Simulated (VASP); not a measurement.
# TlBr (Pm-3m): band edges, masses and strain, part 2 of 2

Wanted: where the band edges of TlBr lie, how heavy the carriers are and how strain moves the gap. The start is a cell from a database of measured crystal structures.

VASP 6.6.1, plane waves and PAW; the level of theory is named at each step.

So far, least gap on mesh and path (eV): step 3 (bands on a dense mesh, PBE) 1.86; step 5 (bands with spin-orbit coupling, PBE, spin-orbit coupling) 1.35; step 8 (bands on the mesh of the strain series, PBE) 1.86.

### 9. Strained cell, atoms relaxed, strain hydrostatic -0.5 %

Strain can move atoms inside the cell where symmetry leaves them free, so a relaxation comes before the gap is read.

The input, INCAR:

```
SYSTEM = TlBr
PREC = Accurate
ENCUT = 400
EDIFF = 1E-06
NELM = 100
ISMEAR = 0
SIGMA = 0.02
LREAL = .FALSE.
ALGO = Normal
GGA = PE
NBANDS = 16
LORBIT = 11
LWAVE = .FALSE.
LCHARG = .FALSE.
KPAR = 4
IBRION = 2
NSW = 30
ISIF = 2
EDIFFG = -0.003
```

The input, POSCAR:

```
TlBr
1.0
    3.9601000000      0.0000000000      0.0000000000
    0.0000000000      3.9601000000      0.0000000000
    0.0000000000      0.0000000000      3.9601000000
Tl Br
1 1
Direct
    0.0000000000      0.0000000000      0.0000000000
    0.5000000000      0.5000000000      0.5000000000
```

The input, KPOINTS:

```
Automatic mesh
0
Gamma
8 8 8
0 0 0
```

The projector-augmented-wave data sets are Tl_d and Br (PBE family, release 64).

Launch:

```sh
mpirun -np 4 vasp_std
```

Elapsed: 9.4 s, on 4 MPI ranks of AMD EPYC 7R43, shared host; peak memory 0.54 GiB.

The forces vanish from the start, and no atom moves.

This step gave:

* bands: 16
* free energy (TOTEN): -5.524 eV
* Fermi energy: 2.699 eV
* pressure: 1.551 GPa
* gap on the k-mesh: 1.820 eV
* least direct gap on the k-mesh: 1.820 eV

### 10. Bands of the strained cell, strain hydrostatic -0.5 %

The gap is read at the strained, relaxed geometry.

INCAR, as its differences from that of step 9:

```diff
@@ -10,3 +10,3 @@
 GGA = PE
-NBANDS = 16
+NBANDS = 22
 LORBIT = 11
@@ -15,5 +15,2 @@
 KPAR = 4
-IBRION = 2
-NSW = 30
 ISIF = 2
-EDIFFG = -0.003
```

POSCAR is that of step 9.

KPOINTS is that of step 9.

The input, KPOINTS_OPT:

```
Line mode
16
Line-mode
Reciprocal
  0.00000000   0.00000000   0.00000000 GAMMA
  0.00000000   0.50000000   0.00000000 X

  0.00000000   0.50000000   0.00000000 X
  0.50000000   0.50000000   0.00000000 M

  0.50000000   0.50000000   0.00000000 M
  0.00000000   0.00000000   0.00000000 GAMMA

  0.00000000   0.00000000   0.00000000 GAMMA
  0.50000000   0.50000000   0.50000000 R

  0.50000000   0.50000000   0.50000000 R
  0.00000000   0.50000000   0.00000000 X

  0.50000000   0.50000000   0.00000000 M
  0.50000000   0.50000000   0.50000000 R
```

Launch:

```sh
mpirun -np 4 vasp_std
```

Elapsed: 30 s, on 4 MPI ranks; peak memory 0.6 GiB; 1.9 min of CPU time.

Numbers from this step:

- bands: 22
- Fermi energy: 2.714 eV
- pressure: 1.552 GPa
- least gap on mesh and path: 1.820 eV
- least direct gap on mesh and path: 1.820 eV

Electronic bands along the path, in eV, zero at the valence-band top; v1 is the highest filled band, c1 the lowest empty one:

```
          point     v4     v3     v2     v1    c1    c2    c3     c4
              Γ  -4.69  -1.37  -1.37  -1.37  6.97  6.97  7.28   7.28
0.47 of the way  -5.12  -1.15  -1.15  -1.02  4.31  6.59  6.59   7.30
              X  -5.63  -0.85  -0.85   0.00  1.82  5.76  5.76   7.95
0.53 of the way  -5.01  -2.29  -1.29  -0.81  3.53  5.08  6.48   8.64
              M  -3.78  -3.04  -3.04  -0.77  4.89  4.89  7.43   7.69
0.47 of the way  -5.04  -2.36  -0.94  -0.46  3.53  5.39  6.51   8.71
              Γ  -4.69  -1.37  -1.37  -1.37  6.97  6.97  7.28   7.28
0.47 of the way  -4.87  -1.89  -1.89  -0.46  4.67  4.67  4.83   9.77
              R  -2.75  -2.00  -2.00  -2.00  2.08  2.08  2.08  12.91
0.47 of the way  -4.40  -2.19  -1.56  -1.54  3.28  3.60  5.57   9.82
              X  -5.63  -0.85  -0.85   0.00  1.82  5.76  5.76   7.95
      jump to M  -3.78  -3.04  -3.04  -0.77  4.89  4.89  7.43   7.69
0.53 of the way  -3.31  -2.54  -2.54  -1.51  3.25  3.25  3.88   9.97
              R  -2.75  -2.00  -2.00  -2.00  2.08  2.08  2.08  12.91
```

Of the projections kept (Tl, Br), the largest for each band there; the rest of the weight can lie on other orbitals:

```
point       v4       v3       v2       v1       c1       c2       c3       c4
    Γ  Tl 0.88  Br 0.96  Br 0.96  Br 0.96  Br 0.55  Br 0.55  Tl 0.78  Tl 0.78
    X  Tl 0.77  Br 0.98  Br 0.98  Br 0.63  Tl 0.77  Tl 0.90  Tl 0.90  Br 1.00
    M  Tl 0.99  Br 0.89  Br 0.89  Br 1.00  Tl 0.55  Tl 0.55  Tl 1.00  Br 0.66
    Γ  Tl 0.88  Br 0.96  Br 0.96  Br 0.96  Br 0.55  Br 0.55  Tl 0.78  Tl 0.78
    R  Tl 1.00  Br 0.94  Br 0.94  Br 0.94  Tl 0.91  Tl 0.91  Tl 0.91  Br 0.72
    X  Tl 0.77  Br 0.98  Br 0.98  Br 0.63  Tl 0.77  Tl 0.90  Tl 0.90  Br 1.00
```

On this path the gap is direct, 1.82 eV, with the valence top at X and the conduction bottom at X.

### 11. Strained cell, atoms relaxed, strain hydrostatic 0.5 %

INCAR, as its differences from that of step 10:

```diff
@@ -10,3 +10,3 @@
 GGA = PE
-NBANDS = 22
+NBANDS = 16
 LORBIT = 11
@@ -15,2 +15,5 @@
 KPAR = 4
+IBRION = 2
+NSW = 30
 ISIF = 2
+EDIFFG = -0.003
```

The input, POSCAR:

```
TlBr
1.0
    3.9999000000      0.0000000000      0.0000000000
    0.0000000000      3.9999000000      0.0000000000
    0.0000000000      0.0000000000      3.9999000000
Tl Br
1 1
Direct
    0.0000000000      0.0000000000      0.0000000000
    0.5000000000      0.5000000000      0.5000000000
```

KPOINTS is that of step 10.

Launch:

```sh
mpirun -np 4 vasp_std
```

The job ended after 11 s (4 MPI ranks; peak memory 0.55 GiB; 41 s of CPU time).

The forces vanish from the start, and no atom moves.

### 12. Bands of the strained cell, strain hydrostatic 0.5 %

INCAR, as its differences from that of step 11:

```diff
@@ -10,3 +10,3 @@
 GGA = PE
-NBANDS = 16
+NBANDS = 22
 LORBIT = 11
@@ -15,5 +15,2 @@
 KPAR = 4
-IBRION = 2
-NSW = 30
 ISIF = 2
-EDIFFG = -0.003
```

POSCAR is that of step 11.

KPOINTS is that of step 11.

KPOINTS_OPT is that of step 10.

Launch:

```sh
mpirun -np 4 vasp_std
```

Elapsed: 34 s, on 4 MPI ranks; peak memory 0.61 GiB.

Electronic bands along the path, in eV, zero at the valence-band top; v1 is the highest filled band, c1 the lowest empty one:

```
          point     v4     v3     v2     v1    c1    c2    c3     c4
              Γ  -4.61  -1.24  -1.24  -1.24  7.06  7.06  7.18   7.18
0.53 of the way  -5.08  -0.98  -0.98  -0.82  3.86  6.40  6.40   7.48
              X  -5.44  -0.75  -0.75   0.00  1.90  5.77  5.77   8.06
0.47 of the way  -4.98  -1.91  -0.96  -0.72  3.27  5.15  6.31   8.68
              M  -3.72  -2.82  -2.82  -0.67  4.86  4.86  7.34   7.71
0.53 of the way  -4.93  -2.01  -0.90  -0.32  3.77  5.50  6.49   8.54
              Γ  -4.61  -1.24  -1.24  -1.24  7.06  7.06  7.18   7.18
0.47 of the way  -4.74  -1.73  -1.73  -0.42  4.69  4.69  4.81   9.81
              R  -2.76  -1.84  -1.84  -1.84  2.21  2.21  2.21  12.74
0.53 of the way  -4.53  -1.93  -1.31  -1.25  3.64  3.69  6.05   9.77
              X  -5.44  -0.75  -0.75   0.00  1.90  5.77  5.77   8.06
      jump to M  -3.72  -2.82  -2.82  -0.67  4.86  4.86  7.34   7.71
0.47 of the way  -3.37  -2.45  -2.45  -1.26  3.58  3.58  4.38   9.45
              R  -2.76  -1.84  -1.84  -1.84  2.21  2.21  2.21  12.74
```

Of the projections kept (Tl, Br), the largest for each band there; the rest of the weight can lie on other orbitals:

```
point       v4       v3       v2       v1       c1       c2       c3       c4
    Γ  Tl 0.89  Br 0.96  Br 0.96  Br 0.96  Br 0.55  Br 0.55  Tl 0.79  Tl 0.79
    X  Tl 0.78  Br 0.98  Br 0.98  Br 0.64  Tl 0.78  Tl 0.90  Tl 0.90  Br 1.00
    M  Tl 0.99  Br 0.89  Br 0.89  Br 1.00  Tl 0.56  Tl 0.56  Tl 1.00  Br 0.65
    Γ  Tl 0.89  Br 0.96  Br 0.96  Br 0.96  Br 0.55  Br 0.55  Tl 0.79  Tl 0.79
    R  Tl 1.00  Br 0.95  Br 0.95  Br 0.95  Tl 0.92  Tl 0.92  Tl 0.92  Br 0.72
    X  Tl 0.78  Br 0.98  Br 0.98  Br 0.64  Tl 0.78  Tl 0.90  Tl 0.90  Br 1.00
```

The path shows a direct gap of 1.90 eV (valence top at X, conduction bottom at X).

### 13. Strained cell, atoms relaxed, strain along x -0.5 %

INCAR, as its differences from that of step 12:

```diff
@@ -10,3 +10,3 @@
 GGA = PE
-NBANDS = 22
+NBANDS = 16
 LORBIT = 11
@@ -15,2 +15,5 @@
 KPAR = 4
+IBRION = 2
+NSW = 30
 ISIF = 2
+EDIFFG = -0.003
```

The input, POSCAR:

```
TlBr
1.0
    3.9601000000      0.0000000000      0.0000000000
    0.0000000000      3.9800000000      0.0000000000
    0.0000000000      0.0000000000      3.9800000000
Tl Br
1 1
Direct
    0.0000000000      0.0000000000      0.0000000000
    0.5000000000      0.5000000000      0.5000000000
```

KPOINTS is that of step 12.

Launch:

```sh
mpirun -np 4 vasp_std
```

Run time: 22 s. Hardware: 4 MPI ranks; peak memory 0.64 GiB.

The run keeps the 16 symmetry operations of its start, so it cannot find a distortion of lower symmetry.

The forces vanish from the start, and no atom moves.

### 14. Bands of the strained cell, strain along x -0.5 %

INCAR, as its differences from that of step 13:

```diff
@@ -10,3 +10,3 @@
 GGA = PE
-NBANDS = 16
+NBANDS = 22
 LORBIT = 11
@@ -15,5 +15,2 @@
 KPAR = 4
-IBRION = 2
-NSW = 30
 ISIF = 2
-EDIFFG = -0.003
```

POSCAR is that of step 13.

KPOINTS is that of step 13.

The input, KPOINTS_OPT:

```
Line mode
16
Line-mode
Reciprocal
  0.00000000   0.00000000   0.00000000 GAMMA
  0.00000000   0.00000000   0.50000000 X

  0.00000000   0.00000000   0.50000000 X
  0.00000000   0.50000000   0.50000000 M

  0.00000000   0.50000000   0.50000000 M
  0.00000000   0.00000000   0.00000000 GAMMA

  0.00000000   0.00000000   0.00000000 GAMMA
  0.50000000   0.00000000   0.00000000 Z

  0.50000000   0.00000000   0.00000000 Z
  0.50000000   0.00000000   0.50000000 R

  0.50000000   0.00000000   0.50000000 R
  0.50000000   0.50000000   0.50000000 A

  0.50000000   0.50000000   0.50000000 A
  0.50000000   0.00000000   0.00000000 Z

  0.00000000   0.00000000   0.50000000 X
  0.50000000   0.00000000   0.50000000 R

  0.00000000   0.50000000   0.50000000 M
  0.50000000   0.50000000   0.50000000 A
```

Launch:

```sh
mpirun -np 4 vasp_std
```

Elapsed: 54 s, on 4 MPI ranks; peak memory 0.82 GiB.

Within 0.02 Å the cell has space group Pm-3m; at a tight tolerance a small distortion makes it P4/mmm.

The electronic bands at the labelled points (eV, zero at the valence-band top; v1 is the highest filled band, c1 the lowest empty one):

```
          point     v4     v3     v2     v1    c1    c2    c3     c4
              Γ  -4.67  -1.34  -1.34  -1.30  6.98  7.02  7.23   7.23
0.47 of the way  -5.09  -1.13  -1.09  -0.99  4.30  6.54  6.61   7.33
              X  -5.58  -0.84  -0.81   0.00  1.85  5.73  5.81   7.99
0.47 of the way  -5.11  -2.03  -1.01  -0.77  3.27  5.15  6.36   8.64
              M  -3.78  -2.97  -2.97  -0.72  4.89  4.89  7.43   7.71
0.53 of the way  -5.03  -2.14  -0.95  -0.36  3.73  5.52  6.55   8.49
              Γ  -4.67  -1.34  -1.34  -1.30  6.98  7.02  7.23   7.23
0.53 of the way  -5.17  -1.07  -1.07  -0.88  3.86  6.40  6.40   7.40
              Z  -5.55  -0.83  -0.83  -0.01  1.82  5.75  5.75   7.98
0.47 of the way  -5.09  -2.03  -1.01  -0.79  3.23  5.16  6.30   8.63
              R  -3.75  -2.97  -2.96  -0.75  4.84  4.88  7.38   7.68
0.47 of the way  -3.40  -2.59  -2.58  -1.35  3.52  3.55  4.35   9.46
              A  -2.76  -1.96  -1.94  -1.94  2.10  2.13  2.13  12.82
0.53 of the way  -4.62  -2.05  -1.40  -1.31  3.60  3.64  6.09   9.76
              Z  -5.55  -0.83  -0.83  -0.01  1.82  5.75  5.75   7.98
      jump to X  -5.58  -0.84  -0.81   0.00  1.85  5.73  5.81   7.99
0.53 of the way  -4.96  -2.23  -1.26  -0.79  3.54  5.06  6.44   8.66
              R  -3.75  -2.97  -2.96  -0.75  4.84  4.88  7.38   7.68
      jump to M  -3.78  -2.97  -2.97  -0.72  4.89  4.89  7.43   7.71
0.47 of the way  -3.42  -2.58  -2.58  -1.34  3.56  3.56  4.36   9.52
              A  -2.76  -1.96  -1.94  -1.94  2.10  2.13  2.13  12.82
```

Of the projections kept (Tl, Br), the largest for each band there; the rest of the weight can lie on other orbitals:

```
point       v4       v3       v2       v1       c1       c2       c3       c4
    Γ  Tl 0.88  Br 0.96  Br 0.96  Br 0.96  Br 0.55  Br 0.55  Tl 0.78  Tl 0.78
    X  Tl 0.78  Br 0.98  Br 0.98  Br 0.63  Tl 0.78  Tl 0.90  Tl 0.90  Br 1.00
    M  Tl 0.99  Br 0.89  Br 0.89  Br 1.00  Tl 0.55  Tl 0.55  Tl 1.00  Br 0.66
    Γ  Tl 0.88  Br 0.96  Br 0.96  Br 0.96  Br 0.55  Br 0.55  Tl 0.78  Tl 0.78
    Z  Tl 0.77  Br 0.98  Br 0.98  Br 0.63  Tl 0.78  Tl 0.90  Tl 0.90  Br 1.00
    R  Tl 0.99  Br 0.89  Br 0.89  Br 1.00  Tl 0.55  Tl 0.56  Tl 1.00  Br 0.65
```

### 15. Strained cell, atoms relaxed, strain along x 0.5 %

INCAR, as its differences from that of step 14:

```diff
@@ -10,3 +10,3 @@
 GGA = PE
-NBANDS = 22
+NBANDS = 16
 LORBIT = 11
@@ -15,2 +15,5 @@
 KPAR = 4
+IBRION = 2
+NSW = 30
 ISIF = 2
+EDIFFG = -0.003
```

POSCAR, as its differences from that of step 14:

```diff
@@ -2,3 +2,3 @@
 1.0
-    3.9601000000      0.0000000000      0.0000000000
+    3.9999000000      0.0000000000      0.0000000000
     0.0000000000      3.9800000000      0.0000000000
```

KPOINTS is that of step 14.

Launch:

```sh
mpirun -np 4 vasp_std
```

The job ended after 22 s (4 MPI ranks; peak memory 0.65 GiB; 82 s of CPU time).

The forces vanish from the start, and no atom moves.

### 16. Bands of the strained cell, strain along x 0.5 %

INCAR, as its differences from that of step 15:

```diff
@@ -10,3 +10,3 @@
 GGA = PE
-NBANDS = 16
+NBANDS = 22
 LORBIT = 11
@@ -15,5 +15,2 @@
 KPAR = 4
-IBRION = 2
-NSW = 30
 ISIF = 2
-EDIFFG = -0.003
```

POSCAR is that of step 15.

KPOINTS is that of step 15.

KPOINTS_OPT is that of step 14.

Launch:

```sh
mpirun -np 4 vasp_std
```

Wall time 53 s (4 MPI ranks); peak memory 0.89 GiB; 3.4 min of CPU time.

The run ends at a pressure of 1.02 GPa.

### 17. Deformation of the gap

This step: gap under strain, PBE; plane waves and PAW (VASP 6.6.1).

The slopes are differences of the gaps above.

This step runs nothing: it gathers the runs above.

Linear strain along the axis, or along all three, without spin-orbit coupling; gaps are the least on mesh and path; a direction without two finished runs is left out; the two slopes differ by curvature, or where strain splits an edge or moves it to another point. Gap under strain:

```
     strain  gap at -0.5 % (eV)  gap unstrained (eV)  gap at +0.5 % (eV)  slope under compression (eV per unit strain)  slope under tension (eV per unit strain)
hydrostatic               1.821                1.861               1.901                                          8.18                                       7.9
    along x               1.823                1.861               1.855                                          7.64                                     -1.22
```

### 18. Orbitals for bands with HSE06

This step: PBE; plane waves and PAW (Tl_d, Br) (VASP 6.6.1).

The hybrid starts from PBE orbitals, which saves many expensive cycles.

The input, INCAR:

```
SYSTEM = TlBr
PREC = Accurate
ENCUT = 400
EDIFF = 1E-05
NELM = 100
ISMEAR = 0
SIGMA = 0.02
LREAL = .FALSE.
ALGO = Normal
GGA = PE
NBANDS = 16
LORBIT = 11
LWAVE = .TRUE.
LCHARG = .FALSE.
KPAR = 4
```

POSCAR, as its differences from that of step 16:

```diff
@@ -2,3 +2,3 @@
 1.0
-    3.9999000000      0.0000000000      0.0000000000
+    3.9800000000      0.0000000000      0.0000000000
     0.0000000000      3.9800000000      0.0000000000
```

The input, KPOINTS:

```
Automatic mesh
0
Gamma
4 4 4
0 0 0
```

Launch:

```sh
mpirun -np 4 vasp_std
```

Wall time 5.2 s (4 MPI ranks); peak memory 0.48 GiB.

A gap read on the k-mesh alone can miss the band edges.

This step gave:

```yaml
scf_cycles: 11
bands: 16
irreducible_k_points: 10
symmetry_operations: 48
free_energy_toten: -5.520 eV
fermi_energy: 2.536 eV
pressure: 1.295 GPa
conduction_bottom_at_k: 0.5, 0, 0
least_direct_gap_at_k: 0.5, 0, 0
least_direct_gap_on_the_k_mesh: 1.855 eV
```

At this level the gap is 1.85 eV on the k-mesh of the self-consistent run, which can miss the band edges.

### 19. Bands with HSE06

This step: HSE06; plane waves and PAW (Tl_d, Br) (VASP 6.6.1).

A quarter of screened exact exchange corrects much of the semilocal gap error; its cost forces a coarser mesh.

The input, INCAR:

```
SYSTEM = TlBr
PREC = Accurate
ENCUT = 400
EDIFF = 1E-06
NELM = 100
ISMEAR = 0
SIGMA = 0.02
LREAL = .FALSE.
ALGO = Normal
LHFCALC = .TRUE.
AEXX = 0.25
GGA = PE
HFSCREEN = 0.2
LASPH = .TRUE.
NBANDS = 16
PRECFOCK = Fast
LORBIT = 11
LWAVE = .FALSE.
LCHARG = .FALSE.
KPAR = 4
ISIF = 2
```

POSCAR is that of step 18.

KPOINTS is that of step 18.

The input, KPOINTS_OPT:

```
Line mode
8
Line-mode
Reciprocal
  0.00000000   0.00000000   0.00000000 GAMMA
  0.00000000   0.50000000   0.00000000 X

  0.00000000   0.50000000   0.00000000 X
  0.50000000   0.50000000   0.00000000 M

  0.50000000   0.50000000   0.00000000 M
  0.00000000   0.00000000   0.00000000 GAMMA

  0.00000000   0.00000000   0.00000000 GAMMA
  0.50000000   0.50000000   0.50000000 R

  0.50000000   0.50000000   0.50000000 R
  0.00000000   0.50000000   0.00000000 X

  0.50000000   0.50000000   0.00000000 M
  0.50000000   0.50000000   0.50000000 R
```

The run starts from files that an earlier step left in the folder.

Launch:

```sh
mpirun -np 4 vasp_std
```

Elapsed: 6.2 min, on 4 MPI ranks; peak memory 0.93 GiB.

The k-mesh is coarse for exact exchange; levels may shift by about 0.1 eV on a finer one. The PAW data sets were made with PBE, which is usual practice but a small mismatch for other functionals.

This step gave:

| Property | Result |
| --- | --- |
| SCF cycles | 9 |
| free energy (TOTEN) | -6.599 eV |
| Fermi energy | 1.976 eV |
| pressure | 0.9340 GPa |
| least gap on mesh and path | 2.569 eV |
| least direct gap on mesh and path | 2.569 eV |
| valence top at k | 0, 0.5, 0 |
| conduction bottom at k | 0, 0.5, 0 |
| least direct gap at k | 0, 0.5, 0 |

Electronic bands along the path, in eV, zero at the valence-band top; v1 is the highest filled band, c1 the lowest empty one:

```
          point     v4     v3     v2     v1    c1    c2    c3     c4
              Γ  -4.83  -1.61  -1.61  -1.61  7.85  7.85  8.32   8.32
0.43 of the way  -5.32  -1.42  -1.42  -1.19  5.42  7.67  7.67   8.15
              X  -6.01  -1.09  -1.09   0.00  2.57  6.71  6.71   8.91
0.43 of the way  -5.56  -2.18  -1.05  -0.92  3.84  6.10  7.21   9.57
              M  -3.85  -3.34  -3.34  -0.99  5.76  5.76  8.50   8.60
0.43 of the way  -5.28  -2.73  -1.14  -0.66  4.32  6.22  7.52   9.77
              Γ  -4.83  -1.61  -1.61  -1.61  7.85  7.85  8.32   8.32
0.43 of the way  -5.19  -2.10  -2.10  -0.42  5.63  5.81  5.81  10.57
              R  -2.74  -2.31  -2.31  -2.31  2.84  2.84  2.84  14.02
0.57 of the way  -5.12  -2.25  -1.63  -1.27  4.34  4.66  7.32  10.58
              X  -6.01  -1.09  -1.09   0.00  2.57  6.71  6.71   8.91
      jump to M  -3.85  -3.34  -3.34  -0.99  5.76  5.76  8.50   8.60
0.43 of the way  -3.51  -2.99  -2.99  -1.56  4.50  4.50  5.52  10.22
              R  -2.74  -2.31  -2.31  -2.31  2.84  2.84  2.84  14.02
```

Of the projections kept (Tl, Br), the largest for each band there; the rest of the weight can lie on other orbitals:

```
point       v4       v3       v2       v1       c1       c2       c3       c4
    Γ  Tl 0.88  Br 0.96  Br 0.96  Br 0.96  Br 0.55  Br 0.55  Tl 0.79  Tl 0.79
    X  Tl 0.74  Br 0.98  Br 0.98  Br 0.60  Tl 0.77  Tl 0.90  Tl 0.90  Br 1.00
    M  Tl 0.99  Br 0.90  Br 0.90  Br 1.00  Tl 0.57  Tl 0.57  Tl 1.00  Br 0.66
    Γ  Tl 0.88  Br 0.96  Br 0.96  Br 0.96  Br 0.55  Br 0.55  Tl 0.79  Tl 0.79
    R  Tl 1.00  Br 0.95  Br 0.95  Br 0.95  Tl 0.91  Tl 0.91  Tl 0.91  Br 0.73
    X  Tl 0.74  Br 0.98  Br 0.98  Br 0.60  Tl 0.77  Tl 0.90  Tl 0.90  Br 1.00
```

At this level the gap is 2.57 eV.

### 20. Summary of results

* gap, PBE: 1.86 eV
* gap with spin-orbit coupling: 1.35 eV
* gap, HSE06 without spin-orbit coupling: 2.57 eV
* electron masses, over the table's valid entries, with spin-orbit coupling: 0.30 to 0.30 electron masses
* hole masses, over the table's valid entries, with spin-orbit coupling: 0.26 to 0.44 electron masses
* mean electronic dielectric constant: 6.04

In words: In this Pm-3m structure the PBE gap is 1.86 eV and direct. Spin-orbit coupling changes the gap by -510 meV on the same mesh. HSE06, on a coarser mesh, gives 2.57 eV, 0.71 eV more. The masses of the two step lengths differ by up to 1 %, so the edges with valid masses are near parabolic there; other directions were not tested. The strain series leaves spin-orbit coupling out, which matters to this gap, so its slopes would differ with it. Stretching all axes by 0.5 % moves the gap by +40 meV. Where a small direct gap sets a mass, a semilocal functional that makes the gap too small makes the mass too light; phonons, excitons and temperature are left out.

[Lines on the potential files, build, host, timing and source positions are cut from VASP's logs without a mark.]

[Logs are printed without paths, hosts, clocks, repeated set-up lines and the standing remarks that a program may print on its own settings, such as how far it seeks lower states.]

[Hosts, paths, dates, database ids (printed as entryN), source tags and the programs' standing remarks are cut or masked in the printed files.]

[In band tables of VASP the shares of atoms and orbitals are scaled to a sum of 1 inside the atoms' spheres.]

[Gaps and slopes under strain along one axis are those of the sampled path and mesh points; where strain splits equal valleys, another of them can be the edge.]
